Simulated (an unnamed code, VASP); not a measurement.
# Cross-check of RbCl between VASP and the unnamed code, part 2 of 2

Aim: how closely do two programs agree when they are given the same cell, functional and k mesh? The structure shown is the end of the unnamed-code relaxation below.

VASP 6.6.1 and the unnamed code.

So far: Starting point; the unnamed code: relaxation, HSE06.

### Step 3. VASP: single point, HSE06

Level of this step: HSE06; plane waves and PAW (Rb_sv, Cl) (VASP).

The same cell, functional, mesh and smearing now go to VASP, with its own data sets.

Lines of VASP's logs that name or quote its potential files are left out.

The run reads the wave functions of an earlier VASP run, which isn't shown here.

File INCAR:

```
SYSTEM = RbCl
PREC = Accurate
ENCUT = 400
EDIFF = 1E-06
NELM = 100
ISMEAR = 0
SIGMA = 0.02
LREAL = .FALSE.
ALGO = Normal
LHFCALC = .TRUE.
AEXX = 0.25
GGA = PE
HFSCREEN = 0.208
LASPH = .TRUE.
NBANDS = 14
PRECFOCK = Fast
LORBIT = 11
LWAVE = .FALSE.
LCHARG = .FALSE.
KPAR = 8
ISIF = 2
```

File POSCAR:

```
RbCl
1.0
    0.0000000000      3.3283866720      3.3283866720
    3.3283866720      0.0000000000      3.3283866720
    3.3283866720      3.3283866720      0.0000000000
Rb Cl
1 1
Direct
    0.0000000000      0.0000000000      0.0000000000
    0.5000000000      0.5000000000      0.5000000000
```

File KPOINTS:

```
Automatic mesh
0
Gamma
4 4 4
0 0 0
```

PAW data sets: Rb_sv and Cl (PBE family, release 64).

Command:

```bash
> mpirun -np 8 vasp_std
```

Numbers of over 12 decimals in the logs are rounded to 6 here.

Output:

```text
[banner, memory and clock lines left out]
running    8 mpi-ranks, on    1 nodes
 distrk:  each k-point on    1 cores,    8 groups
 distr:  one band on    1 cores,    1 groups

 POSCAR found type information on POSCAR RbCl
 POSCAR found :  2 types and       2 ions
|                                                                             |
|           W    W    AA    RRRRR   N    N  II  N    N   GGGG   !!!           |
|           W    W   A  A   R    R  NN   N  II  NN   N  G    G  !!!           |
|           W    W  A    A  R    R  N N  N  II  N N  N  G       !!!           |
|           W WW W  AAAAAA  RRRRR   N  N N  II  N  N N  G  GGG   !            |
|           WW  WW  A    A  R   R   N   NN  II  N   NN  G    G                |
|           W    W  A    A  R    R  N    N  II  N    N   GGGG   !!!           |
|                                                                             |
|     For optimal performance we recommend to set                             |
|       NCORE = 2 up to number-of-cores-per-socket                            |
|     NCORE specifies how many cores store one orbital (NPAR=cpu/NCORE).      |
|     This setting can greatly improve the performance of VASP for DFT.       |
|     The default, NCORE=1 might be grossly inefficient on modern             |
|     multi-core architectures or massively parallel machines. Do your        |
|     Unfortunately you need to use the default for GW and RPA                |
|     calculations (for HF NCORE is supported but not extensively tested      |
|     yet).                                                                   |
|                                                                             |

 LDA part: xc-table for (Slater+PW92), standard interpolation
 found WAVECAR, reading the header
 POSCAR, INCAR and KPOINTS ok, starting setup
 FFT: planning ... GRIDC
 FFT: planning ... GRID_SOFT
 FFT: planning ... GRID
 reading WAVECAR
 the WAVECAR file was read successfully
 initial charge from wavefunction
 entering main loop
       N       E                     dE             d eps       ncg     rms          rms(c)
DAV:   1    -0.774204308026E+01   -0.77420E+01   -0.13583E-01   230   0.340E+00    0.916E-01
DAV:   2    -0.774348993599E+01   -0.14469E-02   -0.49435E-03   300   0.530E-01    0.572E-01
DAV:   3    -0.774339341040E+01    0.96526E-04   -0.54991E-04   336   0.139E-01    0.351E-01
DAV:   4    -0.774339775785E+01   -0.43475E-05   -0.90220E-05   336   0.641E-02    0.216E-01
DAV:   5    -0.774340552828E+01   -0.77704E-05   -0.18176E-05   336   0.352E-02    0.132E-01
DAV:   6    -0.774340915186E+01   -0.36236E-05   -0.55075E-06   274   0.222E-02    0.808E-02
DAV:   7    -0.774341088359E+01   -0.17317E-05   -0.21478E-06   192   0.144E-02    0.495E-02
DAV:   8    -0.774341167841E+01   -0.79483E-06   -0.13521E-06   190   0.112E-02
   1 F= -.77434117E+01 E0= -.77434117E+01  d E =-.365869E-31
```

OUTCAR, selected parts (step 3):

```text
ion  position               nearest neighbor table
   1  0.000  0.000  0.000-   2 3.33   2 3.33   2 3.33   2 3.33   2 3.33   2 3.33
   2  0.500  0.500  0.500-   1 3.33   1 3.33   1 3.33   1 3.33   1 3.33   1 3.33

  LATTYP: Found a face centered cubic cell.
 ALAT       =     6.6567733440

 Subroutine GETGRP returns: Found 48 space group operations
 (whereof 48 operations were pure point group operations)

The static configuration has the point symmetry O_h .

 Found      8 irreducible k-points:

   k-points           NKPTS =      8   k-points in BZ     NKDIM =     64   number of bands    NBANDS=     14

   dimension x,y,z NGX =    32 NGY =   32 NGZ =   32
   dimension x,y,z NGXF=    64 NGYF=   64 NGZF=   64

   ENCUT  =  400.0 eV  29.40 Ry    5.42 a.u.   7.68  7.68  7.68*2*pi/ulx,y,z

   NELECT =      16.0000    total number of electrons

 k-points in reciprocal lattice and weights: Automatic mesh
   0.00000000  0.00000000  0.00000000       0.016
   0.25000000  0.00000000  0.00000000       0.125
   0.50000000  0.00000000  0.00000000       0.062
   0.25000000  0.25000000  0.00000000       0.094
   0.50000000  0.25000000  0.00000000       0.375
  -0.25000000  0.25000000  0.00000000       0.188
   0.50000000  0.50000000  0.00000000       0.047
  -0.25000000  0.50000000  0.25000000       0.094

  exchange ACFDT corr.  =         0.00000000  see jH, gK, PRB 81, 115126

 average (electrostatic) potential at core
       1 -34.0591       2 -90.5701

 E-fermi :  -2.8261

 k-point     1 :       0.0000    0.0000    0.0000
  band No.  band energies     occupation
    ...
      4     -11.4407      2.00000
      5     -11.4407      2.00000
      6      -2.9871      2.00000
      7      -2.9871      2.00000
      8      -2.9871      2.00000
      9       3.1911      0.00000
     10       6.3865      0.00000
     11       6.3865      0.00000
     12       6.3865      0.00000
     13       7.4412      0.00000
    ...

 k-point     2 :       0.2500    0.0000    0.0000
  band No.  band energies     occupation
    ...
      4     -11.4445      2.00000
      5     -11.4282      2.00000
      6      -3.4416      2.00000
      7      -3.1525      2.00000
      8      -3.1525      2.00000
      9       4.4335      0.00000
     10       6.0932      0.00000
     11       7.1540      0.00000
     12       7.1540      0.00000
     13       8.3022      0.00000
    ...

 k-point     3 :       0.5000    0.0000    0.0000
  band No.  band energies     occupation
    ...
      4     -11.4483      2.00000
      5     -11.4162      2.00000
      6      -3.8200      2.00000
      7      -3.3084      2.00000
      8      -3.3084      2.00000
      9       5.9250      0.00000
     10       6.2407      0.00000
     11       8.5920      0.00000
     12       8.5920      0.00000
     13       9.6938      0.00000
    ...

  Total        0.0098338      0.0098338      0.0098338      0.0000000     -0.0000000      0.0000000
  in kB        0.2136483      0.2136483      0.2136483      0.0000000     -0.0000000      0.0000000
  external PRESSURE =       0.2136483 kB  Pullay stress =       0.0000000 kB

  energy-cutoff  :      400.00
  volume of cell :       73.74
      direct lattice vectors                 reciprocal lattice vectors
     0.000000000  3.328386672  3.328386672    -0.150222931  0.150222931  0.150222931
     3.328386672  0.000000000  3.328386672     0.150222931 -0.150222931  0.150222931
     3.328386672  3.328386672  0.000000000     0.150222931  0.150222931 -0.150222931

 POSITION                                       TOTAL-FORCE (eV/Angst)
 -----------------------------------------------------------------------------------
      0.00000      0.00000      0.00000         0.000000      0.000000      0.000000
      3.32839      3.32839      3.32839        -0.000000     -0.000000     -0.000000
 -----------------------------------------------------------------------------------
    total drift:                                0.000000      0.000000      0.000000

  FREE ENERGIE OF THE ION-ELECTRON SYSTEM (eV)
  ---------------------------------------------------
  free  energy   TOTEN  =        -7.7434116784 eV

  energy  without entropy=       -7.7434116784  energy(sigma->0) =       -7.74341168

 total charge
# of ion       s       p       d       tot
------------------------------------------
    1        1.941   5.418   0.017   7.375
    2        1.582   3.578   0.000   5.160
--------------------------------------------------
tot          3.523   8.996   0.017  12.535

[... 3 further parts left out ...]
```

The run ends at a pressure of 0.02 GPa.

### Step 4. Differences

Known differences besides the potentials themselves: exact exchange at q = 0 is treated differently, which shows on coarse meshes; VASP keeps PBE cores, the unnamed code makes them for the functional; the cutoff is 420 eV in the unnamed code and 400 eV in VASP; the unnamed code's pressure holds a Pulay correction, VASP's none; VASP takes a coarser grid for exact exchange (PRECFOCK = Fast). Total energies have different zeros and are not compared.

Both answers:

| quantity | unnamed code | VASP | difference |
| --- | --- | --- | --- |
| pressure (GPa) | 0.02 | 0.02 | 0.00 |
| gap on the k mesh (eV) | 6.181 | 6.178 | +0.003 |

A gap on the mesh is an upper bound, since the band edges may lie between its points.

### Step 5. Results

```json
{
  "difference in gap on the k mesh (single point, HSE06)": "0.0028 eV"
}
```

**Reading.** The difference in gap on the k mesh is 0.0028 eV (single point, HSE06), within the 0.08 eV picked in this series as the mark of a large difference. 1 further pair of this series is not shown here. Such differences can come from data sets, numerical settings and the points named under the comparisons, not from the functional's error against experiment.

[Lines on the potential files, build, host, timing and source positions are cut from VASP's logs without a mark.]

[Logs are printed without paths, hosts, clocks, repeated set-up lines and the standing remarks that a program may print on its own settings, such as how far it seeks lower states.]

[Hosts, paths, dates, database ids (printed as entryN), source tags and the programs' standing remarks are cut or masked in the printed files.]

[VASP runs that did not converge can be left out without a line of their own.]
